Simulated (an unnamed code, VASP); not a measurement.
# TiRh: VASP beside the unnamed code, part 2 of 2

Wanted: the spread between two codes on one cell, functional and k mesh. The cell is taken from a series of runs on this material, whose earlier steps may have relaxed, scaled, displaced or heated it; both programs get it as it stands.

VASP 6.6.1 and the unnamed code.

So far: Set-up; VASP: relaxation of cell and atoms, LDA.

### 3. The unnamed code: relaxation of cell and atoms, LDA

Level of this step: the unnamed code beside VASP: Kohn-Sham DFT, plane waves, LDA (unnamed code).

The unnamed code runs on its default PAW (the set named soft_2) files.

The same cell, functional (in two slightly different forms), mesh and smearing now go to the unnamed code, which takes its cutoff from its data sets.

Contents of input.yaml:

```yaml
crystal:
  lattice:
    - [3.0453517575, 0.0, 0.0]
    - [0.0, 3.0453517575, 0.0]
    - [0.0, 0.0, 3.0453517575]
  atoms:
    - { symbol: Ti, position: [0.5, 0.5, 0.5] }
    - { symbol: Rh, position: [0.0, 0.0, 0.0] }
kpoints:
  mp_grid: { grid: [12, 12, 12] }
hamiltonian:
  xc: lda
scf:
  occupations: { method: gaussian, width: 0.1 }
output:
  forces: true
  stress: true
  eigenvalues: true
relax:
  adjacent_minimum: "off"
  f_tol: 0.005
  max_steps: 80
  cell: { stress_tol: 0.05 }
```

Run with:

```
$ dft run input.yaml --threads 2 --pin off --max-ram 5120MiB --backend cpu --events-out ev --progress --plain --runs-dir out
```

Numbers of over 12 decimals in the logs are rounded to 6 here.

The program printed:

```text
Engine: dft, x86_64-unknown-linux-gnu
Pseudopotentials: kind: paw
Pseudopotential: Ti, paw, valence charge 12, recommended cutoff 420 eV (normal), Ti.paw
Pseudopotential: Rh, paw, valence charge 17, recommended cutoff 420 eV (normal), Rh.paw
Functional definition: SPW92
  exchange = slater_x
  correlation = pw_c
Crystal: 2 atoms, lattice volume = 28.243 Å³
Basis set: ecut = 420 eV, 515 PW (Γ)
Bands: 19, of which v1, the nominal top of the filled ones, is band 15 counted from 1 (14 counted from 0)
Symmetry: 48 space group operations
Space group: Pm-3m (ITA 221), of the structure as read, at distance tolerance 3.0e-5 Å
k-points: 84 of 1728
Non-local potential: Ti, projectors of the file, l = 0: 3, l = 1: 2, l = 2: 3, l = 3: 1
Non-local potential: Rh, projectors of the file, l = 0: 3, l = 1: 2, l = 2: 2, l = 3: 1
PAW form: soft (Blöchl's): semilocal exchange-correlation on the pseudo side does not see the compensation charge
PAW frozen core: Ti, regenerated for the run's functional, and the local potential with it (the file was generated under x = pbe(κ = 0.804, μ = 0.219515), c = pbe(β = 0.066725))
PAW frozen core: Rh, regenerated for the run's functional, and the local potential with it (the file was generated under x = pbe(κ = 0.804, μ = 0.219515), c = pbe(β = 0.066725))
PAW one-centre angular grid: Ti, 590 points (default); XC on 64 Gauss nodes
PAW one-centre angular grid: Rh, 590 points (default); XC on 64 Gauss nodes
Initial density: superposition of atomic densities (neutral atoms: chi_scale 0, normalization atom), corrected by the library's trained network
Initial wavefunctions: pseudopotential atomic-orbital guess
Functional: x = slater, c = lda
SCF iter   1: F=—  HF=-8730.441597 eV  |F-HF|=—  |Δ(HF+E_count)|=         —  Δρ=1.42e-2  dr2=7.47e-2  ethr=1.77e-3  ⟨swp⟩=4.2  Hψ=6201  notcnv=0
preconditioner: auto → none  [metal: Δε(μ)=0.029 eV  Ē_g=4.885 eV  σ=0.100 eV  W_gap=0.16  n_scr=6 (ndim 8)  ℏωp=25.2 eV  f_vac=0.000  D(μ)=2.79/eV (n_scr^D=32)  sad-step TF]
SCF iter   2: F=—  HF=-8730.436676 eV  |F-HF|=—  |Δ(HF+E_count)|=   4.92e-3  Δρ=9.07e-3  dr2=3.57e-2  ethr=2.58e-4  ⟨swp⟩=2.0  Hψ=2508  notcnv=0  defer=8
SCF iter   3: F=—  HF=-8730.432998 eV  |F-HF|=—  |Δ(HF+E_count)|=   3.68e-3  Δρ=2.09e-3  dr2=1.95e-3  ethr=1.23e-4  ⟨swp⟩=1.1  Hψ=1598  notcnv=0  defer=8
SCF iter   4: F=—  HF=-8730.432812 eV  |F-HF|=—  |Δ(HF+E_count)|=   1.86e-4  Δρ=3.50e-4  dr2=1.56e-5  ethr=6.72e-6  ⟨swp⟩=1.7  Hψ=1745  notcnv=0  defer=8
SCF iter   5: F=—  HF=-8730.432814 eV  |F-HF|=—  |Δ(HF+E_count)|=   2.01e-6  Δρ=2.83e-5  dr2=2.04e-7  ethr=5.36e-8  ⟨swp⟩=2.0  Hψ=2141  notcnv=0  defer=8
SCF iter   6: F=-8730.432814 eV  HF=-8730.432814 eV  |F-HF|=1.53e-9  |Δ(HF+E_count)|=   1.25e-8  Δρ=5.71e-6  dr2=2.52e-9  ethr=3.45e-10  ⟨swp⟩=5.2  Hψ=6548  notcnv=0
SCF 1 converged in 6 iterations: F = -8730.432814 eV  dr2 = 2.52e-9
  greatest PAW one-centre occupation: 1.000 electrons in one spin orbital (limit 2), on the Rh atom at site 1 (counted from 0), in its partial waves of l = 0
relax step   1: F+E_penalty+E_count = -8730.43281416 eV  Δ(F+E_penalty+E_count) = +0.000e0 eV  max|allowed force component| = 1.012e-28 eV/Å  Δτ_max = 0.0000 Å  P = -0.329 GPa  Ω = 28.243 Å³  (6 SCF iters, dr2 threshold 1.00e-7 eV, accepted)
[...]
relax step   2: F+E_penalty+E_count = -8730.43287092 eV  Δ(F+E_penalty+E_count) = -5.676e-5 eV  max|allowed force component| = 2.117e-29 eV/Å  Δτ_max = 0.0000 Å  P = +0.216 GPa  Ω = 28.174 Å³  energy of the carried Pulay correction = +3.193e-5 eV  (6 SCF iters, dr2 threshold 2.00e-7 eV, accepted)
[...]
relax step   3: F+E_penalty+E_count = -8730.43287673 eV  Δ(F+E_penalty+E_count) = -5.818e-6 eV  max|allowed force component| = 4.273e-30 eV/Å  Δτ_max = 0.0000 Å  P = -0.001 GPa  Ω = 28.201 Å³  energy of the carried Pulay correction = +1.929e-5 eV  (6 SCF iters, dr2 threshold 1.17e-7 eV, accepted)
[...]
relax step   4: F+E_penalty+E_count = -8730.43285812 eV  Δ(F+E_penalty+E_count) = +1.862e-5 eV  max|allowed force component| = 9.828e-30 eV/Å  Δτ_max = 0.0000 Å  P = -0.001 GPa  Ω = 28.201 Å³  stress off target by 1.40e-3 GPa  SCF on the basis re-selected at this cell (its energy is not comparable with the rows above)  (8 SCF iters)
basis re-selected at this cell: Δ(F+E_penalty+E_count) = +1.862e-5 eV, ΔP = -0.001 GPa vs the last step (what re-selecting the basis moved, of the pressure what is left beyond the Pulay correction that the steps carried, after the strain that the cell walked since its last selection, with what the two solves' SCF thresholds leave and, on support functions, any second-order correction that the steps lacked; it is no m [...]
SCF converged after 8 iterations
Free energy (F): -8730.432858 eV
Harris-Foulkes:  -8730.432858 eV  (|F-HF|=0.00e0)
Internal energy: -8730.419767 eV  (E = F + TS)
E sigma→0 (E₀):  -8730.426313 eV
Entropy (-TS):   -0.013091 eV (-6.545 meV/atom)
Fermi energy:    19.628357 eV
--- Per-component energies (eV) ---
  E_band       = -229.434166
  E_kinetic    = 849.805826
  E_local      = -2379.085196  (includes V_loc(G=0)·N_el)
  E_nonlocal   = 371.896559
  E_hartree    = 888.169937
  E_xc         = -319.325836
  E_vxc        = -402.486583  (∫ρ·V_xc dr)
  E_paw        = -4462.925876  (= ΣΔE_a)
  E_vpaw       = -445.905516  (= ΣTr[D̂ρ^β])
  E_aug_tail   = 0.000869  (compensation charges beyond the density's cutoff)
  E_ewald      = -3679.904484
  E_core_change = 0.948433  (= ΣΔE_core)
  E_smearing   = -0.013091  (= −TS)
  E_closure    = 0.000000  (closes the sum)
  Σ components = -8730.432858   (vs F -8730.432858, Δ=0.00e0)
--- Forces (eV/Å), atoms counted from 1 ---
  atom   1  Ti    -0.00000000    -0.00000000     0.00000000
  atom   2  Rh     0.00000000    -0.00000000    -0.00000000
  max |Σ_I F_I| component: 2.03e-29 eV/Å
--- Stress (GPa, compression-positive) ---
       -0.001396      -0.000000      -0.000000
       -0.000000      -0.001396      -0.000000
       -0.000000      -0.000000      -0.001396
  P = ⅓ Tr σ = -0.0014 GPa (-0.014 kbar)
--- Band table (eV; the first three rows and the last of 84) ---
  k-point 0: bands = [... 11 lower, 17.0600, 17.0600, 17.0600, 20.4172, 20.4172, 22.2629, 22.2629, 22.2629]
  k-point 1: bands = [... 11 lower, 17.0364, 17.0364, 17.0995, 20.2989, 20.4603, 22.0265, 22.0265, 22.1983]
  k-point 2: bands = [... 11 lower, 16.9747, 16.9747, 17.2124, 19.9661, 20.5724, 21.4731, 21.4731, 22.0175]
  k-point 83: bands = [... 11 lower, 17.6127, 17.6127, 17.6127, 18.7953, 18.7953, 22.1814, 22.1814, 28.1404]
--- Relaxed structure (3 steps of the walk, 3 accepted, 1 SCFs on fresh bases) ---
  F+E_penalty+E_count = -8730.43285812 eV   max|allowed force component| = 9.828e-30 eV/Å   (the final SCF, on the basis selected at the relaxed cell)
  cell:  # Å, volume = 28.2011 Å³
    - [3.043843, 0, 0]
    - [0, 3.043843, 0.0]
    - [0, 0.0, 3.043843]
  atoms:
    - { symbol: Ti, position: [0.5, 0.5, 0.5] }
    - { symbol: Rh, position: [0, 0, 0] }
```

The job ended after 4.2 s (2 threads of Intel Xeon Platinum 8488C (Sapphire Rapids), shared host; peak memory 0.42 GiB).

The column dr2 measures how far the density is from self-consistency, as an energy; F and HF (Harris–Foulkes) agree once it is small.

### 4. Comparison

Known differences besides the potentials themselves: the two LDA forms differ slightly; the data sets hold 29 valence electrons in the unnamed code (on its default PAW (the set named soft_2) files) and 27 in VASP; the cutoff is 420 eV in the unnamed code and 600 eV in VASP; VASP's log shows a relativistic correction to its local exchange, the unnamed code's none; the unnamed code adds a Pulay correction to the stress that steers its cell, VASP none. Total energies have different zeros and are not compared.

The two programs side by side:

```tsv
quantity	unnamed code	VASP	difference
volume (Å³)	28.20	28.25	-0.18 %
edge a after relaxation, in the typed setting (Å)	3.044	3.046	-0.06 %
```

### 5. Outcome

```
difference in volume (relaxation of cell and atoms, LDA) : -0.18 %
```

In words: The difference in volume is -0.18 % (relaxation of cell and atoms, LDA), within the 1.2 % picked in this series as the mark of a large difference, as far as the stopping tolerances let one tell. The data sets hold unlike numbers of valence electrons (29 in the unnamed code and 27 in VASP), so part of the differences may come from the potentials. How closely two codes agree says nothing of how well the functional describes the real material.

[Lines on the potential files, build, host, timing and source positions are cut from VASP's logs without a mark.]

[Logs are printed without paths, hosts, clocks, repeated set-up lines and the standing remarks that a program may print on its own settings, such as how far it seeks lower states.]

[Hosts, paths, dates, database ids (printed as entryN), source tags and the programs' standing remarks are cut or masked in the printed files.]

[VASP runs that did not converge can be left out without a line of their own.]
